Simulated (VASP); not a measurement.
# Which magnetic order does FeSb take?, part 3 of 4

Is FeSb a ferromagnet or an antiferromagnet at this level? The start is a cell from a database of measured crystal structures.

VASP 6.6.1, plane waves and PAW; the level of theory is named at each step.

Still holding for the runs below: The magnetic state follows from one typed start and may not be the lowest.

So far, largest spin moment in the PAW sphere (μB): step 2 (magnetic order, 4 atoms, start order ferro, PBE, from parallel moments) 1.62; step 3 (magnetic order, 8 atoms, start order antiferro q=(0,1/2,0), PBE, from moments of both signs) 1.61; step 4 (magnetic order, 8 atoms, start order antiferro q=(0,1/2,1/2), PBE, from moments of both signs) 1.76; step 5 (magnetic order, 8 atoms, start order antiferro q=(0,1/2,0) (run 2), PBE, from moments of both signs) 1.82.

The database entry behind the starting cell differs from later determinations by our own check (0.1 to 0.3 % short, probably kX units), so it need not match the best structure at ambient conditions.

## 6. Magnetic order, 4 atoms, start order antiferro

Level of this step: PBE, spin-polarised, from moments of both signs; plane waves and PAW (Fe, Sb) (VASP).

System of this step: FeSb. Symmetry: P6_3/mmc, No. 194, hexagonal system. Conventional cell: a = 4.060 Å, b = 4.060 Å, c = 5.130 Å, α = 90.00°, β = 90.00°, γ = 120.00°. Nearest to Fe lie 2 Fe at 2.56 Å and 6 Sb at 2.67 Å. Nearest to Sb lie 6 Fe at 2.67 Å. Farther neighbours are not listed.

INCAR

```
SYSTEM = FeSb
PREC = Accurate
ENCUT = 350
EDIFF = 1E-06
NELM = 150
ISMEAR = -1
SIGMA = 0.1
LREAL = .FALSE.
ALGO = Normal
GGA = PE
NBANDS = 22
ISPIN = 2
MAGMOM = 2.8 -2.8 0 0
LASPH = .TRUE.
LMAXMIX = 4
LORBIT = 11
LWAVE = .FALSE.
LCHARG = .FALSE.
KPAR = 4
AMIX = 0.2
BMIX = 1E-04
AMIX_MAG = 0.8
BMIX_MAG = 1E-04
```

POSCAR

```
FeSb
1.0
    4.0600000000      0.0000000000      0.0000000000
   -2.0300000000      3.5160631394      0.0000000000
    0.0000000000      0.0000000000      5.1300000000
Fe Sb
2 2
Direct
    0.0000000000      0.0000000000      0.0000000000
    0.0000000000      0.0000000000      0.5000000000
    0.3333333333      0.6666666667      0.2500000000
    0.6666666667      0.3333333333      0.7500000000
```

KPOINTS

```
Automatic mesh
0
Gamma
10 10 8
0 0 0
```

The projector-augmented-wave data sets are Fe and Sb (PBE family, release 64).

On the command line:

```sh
$ mpirun -np 4 vasp_std
```

What it wrote:

```text
[... set-up lines as in an earlier step ...]
 entering main loop
       N       E                     dE             d eps       ncg     rms          rms(c)
DAV:   1     0.128873528621E+03    0.12887E+03   -0.80697E+03  6184   0.831E+02
DAV:   2    -0.195065619698E+02   -0.14838E+03   -0.14113E+03  6184   0.228E+02
DAV:   3    -0.260724864888E+02   -0.65659E+01   -0.63357E+01  7812   0.572E+01
DAV:   4    -0.262325793856E+02   -0.16009E+00   -0.15975E+00  7122   0.920E+00
[...]
DAV:  15    -0.244336113181E+02    0.14363E-05   -0.11280E-04  9664   0.924E-02    0.198E-02
DAV:  16    -0.244336139871E+02   -0.26691E-05   -0.47037E-05  9440   0.621E-02    0.701E-03
DAV:  17    -0.244336142212E+02   -0.23404E-06   -0.49395E-06  4504   0.202E-02
   1 F= -.24433614E+02 E0= -.24328131E+02  d E =-.210967E+00  mag=    -0.0000
```

The job ended after 23 s (4 MPI ranks of Intel Xeon 6975P-C (Granite Rapids), shared host; peak memory 0.94 GiB; 87 s of CPU time).

From OUTCAR (step 6):

```text
  Total       -2.5016966     -2.5016966     -1.7016177      0.0000000     -0.0000000     -0.0000000
  in kB      -54.7324834    -54.7324834    -37.2282404      0.0000000     -0.0000000     -0.0000000
  external PRESSURE =     -48.8977357 kB  Pullay stress =       0.0000000 kB

 POSITION                                       TOTAL-FORCE (eV/Angst)
 -----------------------------------------------------------------------------------
      0.00000      0.00000      0.00000         0.000000      0.000000      0.000000
      0.00000      0.00000      2.56500         0.000000      0.000000      0.000000
     -0.00000      2.34404      1.28250        -0.000000     -0.000000     -0.000000
      2.03000      1.17202      3.84750         0.000000      0.000000      0.000000
 -----------------------------------------------------------------------------------
    total drift:                               -0.000000      0.000000      0.000000

  FREE ENERGIE OF THE ION-ELECTRON SYSTEM (eV)
  ---------------------------------------------------
  free  energy   TOTEN  =       -24.4336142212 eV

  energy  without entropy=      -24.2226468840  energy(sigma->0) =      -24.32813055

 magnetization (x)
# of ion       s       p       d       tot
------------------------------------------
    1        0.014   0.024   1.141   1.179
    2       -0.014  -0.024  -1.141  -1.179
    3        0.000   0.000   0.000   0.000
    4        0.000   0.000   0.000   0.000
--------------------------------------------------
tot         -0.000   0.000   0.000   0.000

[... 2 parts as in an earlier step ...]

[... 1 further part left out ...]
[key lines of the parts left out:]
E-fermi :   8.0296
```

The largest moment at the end is 1.18 μB, and the moments of the cell sum to 0.00 μB.

## 7. Magnetic order, 8 atoms, start order antiferro q=(0,0,1/2)

System of this step: FeSb. It takes space group P6_3/mmc (No. 194, hexagonal). Conventional cell: a = 4.060 Å, b = 4.060 Å, c = 5.130 Å, α = 90.00°, β = 90.00°, γ = 120.00°. Nearest to Fe lie 2 Fe at 2.56 Å and 6 Sb at 2.67 Å. Nearest to Sb lie 6 Fe at 2.67 Å. Farther neighbours are not listed.

INCAR, as its differences from that of step 6:

```diff
@@ -10,5 +10,5 @@
 GGA = PE
-NBANDS = 22
+NBANDS = 40
 ISPIN = 2
-MAGMOM = 2.8 -2.8 0 0
+MAGMOM = 2.8 -2.8 2.8 -2.8 0 0 0 0
 LASPH = .TRUE.
```

POSCAR

```
FeSb
1.0
    4.0600000000      0.0000000000      0.0000000000
   -2.0300000000      3.5160631394      0.0000000000
    0.0000000000      0.0000000000     10.2600000000
Fe Sb
4 4
Direct
    0.0000000000      0.0000000000      0.0000000000
    0.0000000000      0.0000000000      0.5000000000
    0.0000000000      0.0000000000      0.2500000000
    0.0000000000      0.0000000000      0.7500000000
    0.3333333333      0.6666666667      0.1250000000
    0.3333333333      0.6666666667      0.6250000000
    0.6666666667      0.3333333333      0.3750000000
    0.6666666667      0.3333333333      0.8750000000
```

KPOINTS

```
Automatic mesh
0
Gamma
10 10 4
0 0 0
```

On the command line:

```sh
$ mpirun -np 4 vasp_std
```

What it wrote:

```text
[... set-up lines as in an earlier step ...]
 entering main loop
       N       E                     dE             d eps       ncg     rms          rms(c)
DAV:   1     0.305154507834E+03    0.30515E+03   -0.15277E+04  6728   0.919E+02
DAV:   2    -0.307578055136E+02   -0.33591E+03   -0.31886E+03  6720   0.270E+02
DAV:   3    -0.519951199188E+02   -0.21237E+02   -0.19807E+02  8208   0.804E+01
DAV:   4    -0.527708770209E+02   -0.77576E+00   -0.76891E+00  8088   0.152E+01
[...]
DAV:  14    -0.492491524664E+02    0.18859E-04   -0.18700E-04  7728   0.126E-01    0.310E-02
DAV:  15    -0.492491528054E+02   -0.33899E-06   -0.13969E-05  9152   0.282E-02    0.153E-02
DAV:  16    -0.492491522551E+02    0.55024E-06   -0.44053E-06  5680   0.267E-02
   1 F= -.49249152E+02 E0= -.49094198E+02  d E =-.309909E+00  mag=    -0.0000
```

Elapsed: 49 s, on 4 MPI ranks; peak memory 1.4 GiB; 3.2 min of CPU time.

OUTCAR, selected parts (step 7):

```text
  Total       -2.7502301     -2.7502301     -4.1080303      0.0000000      0.0000000      0.0000000
  in kB      -30.0849684    -30.0849684    -44.9380439      0.0000000      0.0000000      0.0000000
  external PRESSURE =     -35.0359935 kB  Pullay stress =       0.0000000 kB

 POSITION                                       TOTAL-FORCE (eV/Angst)
 -----------------------------------------------------------------------------------
      0.00000      0.00000      0.00000        -0.000000     -0.000000      0.349201
      0.00000      0.00000      5.13000        -0.000000     -0.000000      0.349201
      0.00000      0.00000      2.56500        -0.000000     -0.000000     -0.349201
      0.00000      0.00000      7.69500        -0.000000     -0.000000     -0.349201
     -0.00000      2.34404      1.28250         0.000000      0.000000      0.000000
     -0.00000      2.34404      6.41250         0.000000      0.000000      0.000000
      2.03000      1.17202      3.84750        -0.000000     -0.000000      0.000000
      2.03000      1.17202      8.97750        -0.000000      0.000000      0.000000
 -----------------------------------------------------------------------------------
    total drift:                               -0.000000      0.000000      0.000000

  FREE ENERGIE OF THE ION-ELECTRON SYSTEM (eV)
  ---------------------------------------------------
  free  energy   TOTEN  =       -49.2491522551 eV

  energy  without entropy=      -48.9392435711  energy(sigma->0) =      -49.09419791

 magnetization (x)
# of ion       s       p       d       tot
------------------------------------------
    1        0.014   0.021   1.582   1.618
    2       -0.014  -0.021  -1.582  -1.618
    3        0.014   0.021   1.582   1.618
    4       -0.014  -0.021  -1.582  -1.618
    5        0.006  -0.061  -0.003  -0.058
    6       -0.006   0.061   0.003   0.058
    7        0.000   0.000   0.000   0.000
    8        0.000   0.000   0.000   0.000
--------------------------------------------------
tot          0.000   0.000   0.000   0.000

[... 3 further parts left out ...]
[key lines of the parts left out:]
E-fermi :   8.0822
```

Spin moment in the PAW sphere by atom:

| atom | spin moment in the PAW sphere (μB) |
| --- | --- |
| Fe1 | 1.62 |
| Fe2 | -1.62 |
| Fe3 | 1.62 |
| Fe4 | -1.62 |
| Sb5 | -0.06 |
| Sb6 | 0.06 |
| Sb7 | 0.00 |
| Sb8 | 0.00 |

The largest moment at the end is 1.62 μB, and the moments of the cell sum to 0.00 μB.

## 8. Spin-orbit coupling

This step: PBE, spin-orbit coupling, spin-polarised from an antiferromagnetic start; plane waves and PAW (Fe, Sb) (VASP 6.6.1).

SAXIS turns the moments; symmetry is off, so that every direction uses the same k-points.

INCAR

```
SYSTEM = FeSb
PREC = Accurate
ENCUT = 350
EDIFF = 1E-07
NELM = 150
ISMEAR = -1
SIGMA = 0.1
LREAL = .FALSE.
ALGO = Normal
GGA = PE
LNONCOLLINEAR = .TRUE.
MAGMOM = 0 0 1.819 0 0 -1.819 0 0 1.819 0 0 -1.819 0 0 0.023 0 0 -0.023 0 0 -0.023 0 0 0.023
NBANDS = 68
GGA_COMPAT = .FALSE.
LASPH = .TRUE.
LSORBIT = .TRUE.
LORBMOM = .TRUE.
ISYM = -1
LMAXMIX = 4
LORBIT = 11
LWAVE = .FALSE.
LCHARG = .FALSE.
KPAR = 4
AMIX = 0.2
BMIX = 1E-04
AMIX_MAG = 0.8
BMIX_MAG = 1E-04
SAXIS = 0 0 1
ISIF = 0
```

POSCAR

```
FeSb
1.0
    4.0600000000      0.0000000000      0.0000000000
   -4.0600000000      7.0321262788      0.0000000000
    0.0000000000      0.0000000000      5.1300000000
Fe Sb
4 4
Direct
    0.0000000000      0.0000000000      0.0000000000
    0.0000000000      0.5000000000      0.0000000000
    0.0000000000      0.0000000000      0.5000000000
    0.0000000000      0.5000000000      0.5000000000
    0.3333333333      0.3333333334      0.2500000000
    0.3333333333      0.8333333333      0.2500000000
    0.6666666667      0.1666666666      0.7500000000
    0.6666666667      0.6666666666      0.7500000000
```

KPOINTS

```
Automatic mesh
0
Gamma
8 4 6
0 0 0
```

On the command line:

```sh
$ mpirun -np 4 vasp_ncl
```

What it wrote:

```text
[... set-up lines as in an earlier step ...]
 entering main loop
       N       E                     dE             d eps       ncg     rms          rms(c)
DAV:   1     0.336907978539E+03    0.33691E+03   -0.15083E+04 26112   0.108E+03
DAV:   2    -0.187259582625E+02   -0.35563E+03   -0.34388E+03 26116   0.330E+02
DAV:   3    -0.511854514325E+02   -0.32459E+02   -0.29340E+02 34072   0.108E+02
DAV:   4    -0.533063272855E+02   -0.21209E+01   -0.20597E+01 36656   0.300E+01
DAV:   5    -0.533664620156E+02   -0.60135E-01   -0.59820E-01 38188   0.514E+00    0.210E+01
DAV:   6    -0.513538987868E+02    0.20126E+01   -0.37098E+01 38636   0.638E+01    0.111E+01
DAV:   7    -0.500967543622E+02    0.12571E+01   -0.66388E+00 38904   0.309E+01    0.850E+00
DAV:   8    -0.499736344674E+02    0.12312E+00   -0.94126E-01 34604   0.614E+00    0.493E+00
DAV:   9    -0.499289719741E+02    0.44662E-01   -0.68082E-01 36344   0.964E+00    0.309E+00
DAV:  10    -0.499242916891E+02    0.46803E-02   -0.27758E-01 38144   0.658E+00    0.236E+00
DAV:  11    -0.499366273533E+02   -0.12336E-01   -0.23221E-01 39868   0.473E+00    0.226E+00
DAV:  12    -0.499259076854E+02    0.10720E-01   -0.80765E-02 42516   0.393E+00    0.132E+00
DAV:  13    -0.499209501926E+02    0.49575E-02   -0.11974E-01 31628   0.244E+00    0.736E-01
DAV:  14    -0.499210873574E+02   -0.13716E-03   -0.14464E-01 33288   0.286E+00    0.102E+00
DAV:  15    -0.499186321337E+02    0.24552E-02   -0.25370E-02 37188   0.223E+00    0.361E-01
DAV:  16    -0.499194141577E+02   -0.78202E-03   -0.14382E-01 26540   0.206E+00    0.259E-01
DAV:  17    -0.499178129809E+02    0.16012E-02   -0.65422E-02 26524   0.159E+00    0.170E-01
DAV:  18    -0.499193446938E+02   -0.15317E-02   -0.11351E-01 26464   0.185E+00    0.175E-01
DAV:  19    -0.499181423160E+02    0.12024E-02   -0.83116E-02 26456   0.162E+00    0.136E-01
DAV:  20    -0.499181966014E+02   -0.54285E-04   -0.88624E-02 26420   0.169E+00    0.124E-01
DAV:  21    -0.499171653754E+02    0.10312E-02   -0.63759E-02 26412   0.145E+00    0.105E-01
DAV:  22    -0.499168296302E+02    0.33575E-03   -0.53177E-02 26412   0.133E+00    0.958E-02
DAV:  23    -0.499168219951E+02    0.76351E-05   -0.45929E-02 26404   0.122E+00    0.890E-02
DAV:  24    -0.499162972972E+02    0.52470E-03   -0.33101E-02 26416   0.104E+00    0.813E-02
DAV:  25    -0.499161720179E+02    0.12528E-03   -0.32321E-02 26408   0.104E+00    0.713E-02
DAV:  26    -0.499157068725E+02    0.46515E-03   -0.20088E-02 26432   0.818E-01    0.558E-02
DAV:  27    -0.499156102245E+02    0.96648E-04   -0.16157E-02 26436   0.750E-01    0.514E-02
DAV:  28    -0.499155570328E+02    0.53192E-04   -0.14947E-02 26404   0.707E-01    0.502E-02
DAV:  29    -0.499154624652E+02    0.94568E-04   -0.11108E-02 26400   0.614E-01    0.451E-02
DAV:  30    -0.499153736058E+02    0.88859E-04   -0.10317E-02 26392   0.586E-01    0.404E-02
[...]
DAV:  87    -0.499149559021E+02    0.18787E-05   -0.21817E-05 26176   0.262E-02    0.117E-03
DAV:  88    -0.499149558015E+02    0.10059E-06   -0.23602E-06 26216   0.106E-02    0.918E-04
DAV:  89    -0.499149557960E+02    0.54874E-08   -0.13596E-06 26196   0.680E-03    0.824E-04
DAV:  90    -0.499149557673E+02    0.28752E-07   -0.15962E-06 26192   0.713E-03    0.751E-04
DAV:  91    -0.499149567417E+02   -0.97445E-06   -0.11620E-05 26176   0.190E-02    0.213E-03
DAV:  92    -0.499149558559E+02    0.88588E-06   -0.10921E-05 26176   0.184E-02    0.108E-03
DAV:  93    -0.499149557790E+02    0.76877E-07   -0.11351E-06 26292   0.737E-03    0.787E-04
DAV:  94    -0.499149557775E+02    0.14834E-08   -0.10853E-06 26212   0.586E-03    0.760E-04
DAV:  95    -0.499149557264E+02    0.51135E-07   -0.10872E-06 26200   0.561E-03    0.619E-04
DAV:  96    -0.499149567848E+02   -0.10585E-05   -0.10445E-05 26168   0.174E-02    0.211E-03
DAV:  97    -0.499149557936E+02    0.99121E-06   -0.97569E-06 26168   0.174E-02    0.990E-04
DAV:  98    -0.499149557802E+02    0.13450E-07   -0.41602E-07 25444   0.566E-03
   1 F= -.49914956E+02 E0= -.49790532E+02  d E =-.248848E+00  mag=    -0.0001     0.0006    -0.0003
```

Elapsed: 40 min, on 4 MPI ranks; peak memory 5.8 GiB; 2.6 h of CPU time.

(Part 3 of 4 ends here.)

[Lines on the potential files, build, host, timing and source positions are cut from VASP's logs without a mark.]

[Logs are printed without paths, hosts, clocks, repeated set-up lines and the standing remarks that a program may print on its own settings, such as how far it seeks lower states.]

[Hosts, paths, dates, database ids (printed as entryN), source tags and the programs' standing remarks are cut or masked in the printed files.]

[Runs that stopped without an error message from VASP are left out.]

[In band tables of VASP the shares of atoms and orbitals are scaled to a sum of 1 inside the atoms' spheres.]
